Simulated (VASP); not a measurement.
# NaAl3 (I4/mmm) in VASP: single point with PBEsol

Aim: the single point of NaAl3 with PBEsol.

Everything below comes from runs of VASP 6.6.1. Logs are shortened: lines on timing, memory, paths and dates and some standing lists are left out, and cuts for length are marked.

**1. The cell of the first run**

Symmetry: I4/mmm, No. 139, tetragonal system. Conventional cell: a = 4.324 Å, b = 4.324 Å, c = 8.344 Å, α = 90.00°, β = 90.00°, γ = 90.00°. Within 4.0 Å of Na (site symmetry 4/mmm) lie 12 Al at 3.00 to 3.06 Å. Within 4.0 Å of Al (site symmetry -4m2) lie 4 Na at 3.00 Å and 8 Al at 3.00 to 3.06 Å. Al (site symmetry 4/mmm) has 8 Al at 3.00 Å and 4 Na at 3.06 Å within 4.0 Å.

**2. Single point, PBEsol (strained)**

INCAR

```
SYSTEM = NaAl3
ALGO = Normal
EDIFF = 1E-6
ENCUT = 520
GGA = PS
ISIF = 2
ISMEAR = 0
LASPH = .TRUE.
LCHARG = .FALSE.
LREAL = .FALSE.
LWAVE = .FALSE.
NBANDS = 16
NELM = 100
PREC = Accurate
SIGMA = 0.1
```

KPOINTS

```
k-points
0
G
  14 14 14
  0 0 0
```

POSCAR

```
NaAl3
1.0
   -2.1618183834      2.1618183834      4.1718927210
    2.1618183834     -2.1618183834      4.1718927210
    2.1618183834      2.1618183834     -4.1718927210
Na Al
1 3
Direct
    0.0000000000      0.0000000000      0.0000000000
    0.7500000000      0.2500000000      0.5000000000
    0.2500000000      0.7500000000      0.5000000000
    0.5000000000      0.5000000000      0.0000000000
```

Potentials or basis: VASP PAW PBE potentials, release 64 (Na_pv, Al).

The run is started by

```
$ cat potpaw_PBE.64/Na_pv/POTCAR potpaw_PBE.64/Al/POTCAR > POTCAR
$ mpirun -np 1 vasp_std > vasp.out
```

OUTCAR:

```text
SYSTEM = NaAl3
   EDIFF = 1E-6
   ENCUT = 520
   GGA = PS
   ISIF = 2
   ISMEAR = 0
   LASPH = .TRUE.
   LREAL = .FALSE.
   NELM = 100
   PREC = Accurate

 ion  position               nearest neighbor table
   1  0.000  0.000  0.000-   2 3.00   3 3.00   2 3.00   3 3.00   2 3.00   3 3.00   2 3.00   3 3.00
                             4 3.06   4 3.06   4 3.06   4 3.06
   2  0.750  0.250  0.500-   4 3.00   1 3.00   1 3.00   4 3.00   1 3.00   4 3.00   4 3.00   1 3.00
                             3 3.06   3 3.06   3 3.06   3 3.06
   3  0.250  0.750  0.500-   1 3.00   4 3.00   1 3.00   4 3.00   1 3.00   4 3.00   1 3.00   4 3.00
                             2 3.06   2 3.06   2 3.06   2 3.06
   4  0.500  0.500  0.000-   3 3.00   2 3.00   2 3.00   3 3.00   2 3.00   3 3.00   3 3.00   2 3.00
                             1 3.06   1 3.06   1 3.06   1 3.06

  LATTYP: Found a body centered tetragonal cell.
 ALAT       =     4.3236367668
 C/A-ratio  =     1.9298072183

  Lattice vectors:

 A1 = (  -2.1618183834,   2.1618183834,   4.1718927210)
 A2 = (   2.1618183834,  -2.1618183834,   4.1718927210)
 A3 = (   2.1618183834,   2.1618183834,  -4.1718927210)

Analysis of symmetry for initial positions (statically):
=====================================================================
 Subroutine PRICEL returns:
 Original cell was already a primitive cell.

 Routine SETGRP: Setting up the symmetry group for a
 body centered tetragonal supercell.

 Subroutine GETGRP returns: Found 16 space group operations
 (whereof 16 operations were pure point group operations)
 out of a pool of 16 trial point group operations.

The static configuration has the point symmetry D_4h.

Analysis of symmetry for dynamics (positions and initial velocities):
=====================================================================
 Subroutine PRICEL returns:
 Original cell was already a primitive cell.

 Routine SETGRP: Setting up the symmetry group for a
 body centered tetragonal supercell.

 Subroutine GETGRP returns: Found 16 space group operations
 (whereof 16 operations were pure point group operations)
 out of a pool of 16 trial point group operations.

The dynamic configuration has the point symmetry D_4h.

 Subroutine INISYM returns: Found 16 space group operations
 (whereof 16 operations are pure point group operations),
 and found     1 'primitive' translations

----------------------------------------------------------------------------------------

                                     Primitive cell

  volume of cell :      77.9887

  direct lattice vectors                    reciprocal lattice vectors
    -2.161818383  2.161818383  4.171892721     0.000000000  0.231286774  0.119849678
     2.161818383 -2.161818383  4.171892721     0.231286774  0.000000000  0.119849678
     2.161818383  2.161818383 -4.171892721     0.231286774  0.231286774  0.000000000

  length of vectors
     5.172195503  5.172195503  5.172195503     0.260494755  0.260494755  0.327088893

  position of ions in fractional coordinates (direct lattice)
     0.000000000  0.000000000  0.000000000
     0.750000000  0.250000000  0.500000000
     0.250000000  0.750000000  0.500000000
     0.500000000  0.500000000  0.000000000

  ion indices of the primitive-cell ions
   primitive index   ion index
                 1           1
                 2           2
                 3           3
                 4           4

----------------------------------------------------------------------------------------

 KPOINTS: k-points

Automatic generation of k-mesh.
 Grid dimensions read from file:
 generate k-points for:   14   14   14

 Generating k-lattice:

  Cartesian coordinates                     Fractional coordinates (reciprocal lattice)
     0.000000000  0.016520484  0.008560691     0.071428571  0.000000000  0.000000000
     0.016520484  0.000000000  0.008560691     0.000000000  0.071428571  0.000000000
     0.016520484  0.016520484  0.000000000     0.000000000  0.000000000  0.071428571

  Length of vectors
     0.018606768  0.018606768  0.023363492

  Shift w.r.t. Gamma in fractional coordinates (k-lattice)
     0.000000000  0.000000000  0.000000000

 Subroutine IBZKPT returns following result:
 ===========================================

 Found    244 irreducible k-points:

 Following reciprocal coordinates:
            Coordinates               Weight
  0.000000  0.000000  0.000000      1.000000
  0.071429  0.000000  0.000000      8.000000
  0.142857  0.000000  0.000000      8.000000
  0.214286 -0.000000  0.000000      8.000000
  0.285714 -0.000000  0.000000      8.000000
  0.357143 -0.000000  0.000000      8.000000
[... 16 lines left out ...]
  0.214286  0.142857  0.000000     16.000000
  0.285714  0.142857  0.000000     16.000000
 [... further k-points ...]
   k-points           NKPTS =    244   k-points in BZ     NKDIM =    244   number of bands    NBANDS=     16
   number of dos      NEDOS =    301   number of ions     NIONS =      4
   total plane-waves  NPLWV =  64000
   dimension x,y,z NGX =    40 NGY =   40 NGZ =   40
   dimension x,y,z NGXF=    80 NGYF=   80 NGZF=   80
   ions per type =               1   3
   NGX,Y,Z   is equivalent  to a cutoff of  12.86, 12.86, 12.86 a.u.
   NGXF,Y,Z  is equivalent  to a cutoff of  25.71, 25.71, 25.71 a.u.
 SYSTEM =  NaAl3
   PREC   = accura    normal or accurate (medium, high low for compatibility)
   ISTART =      0    job   : 0-new  1-cont  2-samecut
   ICHARG =      2    charge: 1-file 2-atom 10-const
   ISPIN  =      1    spin polarized calculation?
   LNONCOLLINEAR =      F non collinear calculations
   LSORBIT =      F    spin-orbit coupling
   LASPH  =      T    aspherical Exc in radial PAW
   ENCUT  =  520.0 eV  38.22 Ry    6.18 a.u.   9.62  9.62  9.62*2*pi/ulx,y,z
   NELM   =    100;   NELMIN=  2; NELMDL= -5     # of ELM steps
   EDIFF  = 0.1E-05   stopping-criterion for ELM
   LREAL  =      F    real-space projection
   EDIFFG = 0.1E-04   stopping-criterion for IOM
   NSW    =      0    number of steps for IOM
   IBRION =     -1    ionic relax: 0-MD 1-quasi-New 2-CG
   NFREE  =      0    steps in history (QN), initial steepest desc. (CG)
   ISIF   =      2    stress and relaxation
   ISYM   =      2    0-nonsym 1-usesym 2-fastsym
   POTIM  = 0.5000    time-step for ionic-motion
   TEBEG  =    0.0;   TEEND  =   0.0 temperature during run
   PSTRESS=    0.0 pullay stress
   NELECT =      16.0000    total number of electrons
   NUPDOWN=      -1.0000    fix difference up-down
   EMIN   =  10.00;   EMAX   =-10.00  energy-range for DOS
   EFERMI =   0.00;   METHOD = LEGACY
   ISMEAR =     0;   SIGMA  =   0.10  broadening in eV -4-tet -1-fermi 0-gaus
   EFERMI_NEDOS =   21; number of points for ismear=-14 and -15
   IALGO  =     38    algorithm
   IMIX   =      4    mixing-type and parameters
     AMIX     =   0.40;   BMIX     =  1.00
     AMIX_MAG =   1.60;   BMIX_MAG =  1.00
  volume/ion in A,a.u.               =      19.50       131.57
  Fermi-wavevector in a.u.,A,eV,Ry     =   0.965542  1.824609 12.684311  0.932271
  Thomas-Fermi vector in A             =   2.095267
   LORBIT       =      0    0 simple, 1 ext, 2 COOP (PROOUT), +10 PAW based schemes
   GGA     = PS    functional components
   LHFCALC =     F    Hartree Fock is set to
   AEXX    =    0.0000 exact exchange contribution
   IVDW    =     0    specifies the selected vdW correction
   LEPSILON=     F    determine dielectric tensor
   LRPA    =     F    only Hartree local field effects (RPA)
 non-spin polarized calculation
 Gauss-broadening in eV      SIGMA  =   0.10
  energy-cutoff  :      520.00
  volume of cell :       77.99
 maximum number of plane-waves:      2124
   NGX = 19   NGY = 19   NGZ = 19

 number of electron      16.0000004 magnetization

 Free energy of the ion-electron system (eV)
  ---------------------------------------------------
  ext. energy  EPLUGINS =         0.00000000
  ---------------------------------------------------
  free energy    TOTEN  =       -12.87772207 eV

  energy without entropy =      -12.87011997  energy(sigma->0) =      -12.87392102

 E-fermi :   5.1782     XC(G=0):  -9.3994

 val. band max:        5.1761406084   @ k =  -0.0714  -0.0714   0.0714
 cond. band min:       5.1834981482   @ k =   0.3571   0.0714   0.0714
 fundamental gap:      0.0073575398
 Fermi energy:         5.1781789582

 k-point     1 :       0.0000    0.0000    0.0000
  band No.  band energies     occupation
      1     -18.5805      2.00000
      2     -18.5632      2.00000
      3     -18.5632      2.00000
      4      -3.8190      2.00000
      5       3.8077      2.00000
      6       4.6671      2.00000
[... 8 lines left out ...]
     15      10.9418      0.00000
     16      11.4169      0.00000

 k-point     2 :       0.0714    0.0000    0.0000
  band No.  band energies     occupation
      1     -18.5806      2.00000
      2     -18.5636      2.00000
      3     -18.5632      2.00000
      4      -3.7685      2.00000
      5       3.5198      2.00000
      6       4.2738      2.00000
[... 8 lines left out ...]
     15      10.2241      0.00000
     16      11.2865      0.00000

 k-point     3 :       0.1429    0.0000    0.0000
  band No.  band energies     occupation
      1     -18.5807      2.00000
      2     -18.5647      2.00000
      3     -18.5632      2.00000
      4      -3.6173      2.00000
      5       2.8577      2.00000
      6       3.6271      2.00000
[... 8 lines left out ...]
     15      10.1878      0.00000
     16      11.1571      0.00000

 k-point     4 :       0.2143   -0.0000    0.0000
  band No.  band energies     occupation
      1     -18.5808      2.00000
      2     -18.5663      2.00000
      3     -18.5631      2.00000
      4      -3.3670      2.00000
      5       1.9750      2.00000
      6       3.2394      2.00000
[... 8 lines left out ...]
     15      10.3001      0.00000
     16      11.7862      0.00000

 k-point     5 :       0.2857   -0.0000    0.0000
  band No.  band energies     occupation
      1     -18.5810      2.00000
      2     -18.5680      2.00000
      3     -18.5630      2.00000
      4      -3.0208      2.00000
      5       1.0686      2.00000
      6       2.9996      2.00000
[... 8 lines left out ...]
     15      10.5634      0.00000
     16      12.7949      0.00000

 k-point     6 :       0.3571   -0.0000    0.0000
  band No.  band energies     occupation
      1     -18.5811      2.00000
      2     -18.5696      2.00000
      3     -18.5629      2.00000
      4      -2.5854      2.00000
      5       0.2147      2.00000
      6       2.8643      2.00000
[... 8 lines left out ...]
     15      11.4167      0.00000
     16      12.3634      0.00000
[... 267 lines left out ...]
 k-point    21 :      -0.0714    0.0714    0.0000
  band No.  band energies     occupation
      1     -18.5805      2.00000
      2     -18.5637      2.00000
      3     -18.5636      2.00000
      4      -3.7391      2.00000
      5       3.7219      2.00000
      6       4.1161      2.00000
[... 8 lines left out ...]
     15       9.9892      0.00000
     16      11.4972      0.00000

 k-point    22 :       0.1429    0.1429    0.0000
  band No.  band energies     occupation
      1     -18.5810      2.00000
      2     -18.5648      2.00000
      3     -18.5645      2.00000
      4      -3.3332      2.00000
      5       2.2262      2.00000
      6       2.7498      2.00000
[... 8 lines left out ...]
     15      11.2410      0.00000
     16      11.8742      0.00000

 k-point    23 :       0.2143    0.1429    0.0000
  band No.  band energies     occupation
      1     -18.5811      2.00000
      2     -18.5662      2.00000
      3     -18.5645      2.00000
      4      -3.0440      2.00000
      5       1.6369      2.00000
      6       2.3233      2.00000
[... 8 lines left out ...]
     15      11.6077      0.00000
     16      12.0293      0.00000

 k-point    24 :       0.2857    0.1429    0.0000
  band No.  band energies     occupation
      1     -18.5812      2.00000
      2     -18.5679      2.00000
      3     -18.5644      2.00000
      4      -2.6615      2.00000
      5       0.8332      2.00000
      6       2.1377      2.00000
[... 8 lines left out ...]
     15      10.9805      0.00000
     16      11.9521      0.00000

 [... further k-points ...]
[... 5 lines left out ...]
  --------------------------------------------------------------------------------------
  -------------------------------------------------------------------------------------
  Total       -1.1436514     -1.1436514     -0.9684632      0.0000000     -0.0000000      0.0000000
  in kB      -23.4948520    -23.4948520    -19.8958360      0.0000000     -0.0000000      0.0000000
  external PRESSURE =     -22.2951800 kB  Pullay stress =       0.0000000 kB

 VOLUME and BASIS-vectors are now :
 -----------------------------------------------------------------------------
  energy-cutoff  :      520.00
  volume of cell :       77.99
      direct lattice vectors                 reciprocal lattice vectors
    -2.161818383  2.161818383  4.171892721     0.000000000  0.231286774  0.119849678
     2.161818383 -2.161818383  4.171892721     0.231286774  0.000000000  0.119849678
     2.161818383  2.161818383 -4.171892721     0.231286774  0.231286774  0.000000000

 POSITION                                       TOTAL-FORCE (eV/Angst)
 -----------------------------------------------------------------------------------
      0.00000      0.00000      0.00000         0.000000     -0.000000      0.000000
      0.00000      2.16182      2.08595        -0.000000     -0.000000      0.000000
      2.16182      0.00000      2.08595         0.000000      0.000000     -0.000000
      0.00000      0.00000      4.17189         0.000000     -0.000000      0.000000
 -----------------------------------------------------------------------------------
    total drift:                               -0.000000     -0.000000     -0.000000

  FREE ENERGIE OF THE ION-ELECTRON SYSTEM (eV)
  ---------------------------------------------------
  free  energy   TOTEN  =       -12.8777220739 eV

  energy  without entropy=      -12.8701199720  energy(sigma->0) =      -12.87392102
```

Wall time 4 min (1 thread of Intel Xeon Platinum 8259CL at 2.50GHz (Skylake/Cascade Lake), shared host); peak memory 0.41 GiB.

Results:

* Free energy: -12.8777 eV
* Pressure: -2.2 GPa
* Band gap on the k mesh: zero (bands 8 and 9 overlap by 2.89 eV)

Caveat: the cell differs from its parent crystal (strained); the PAW data sets were made with another functional, which shifts forces and pressure a little.
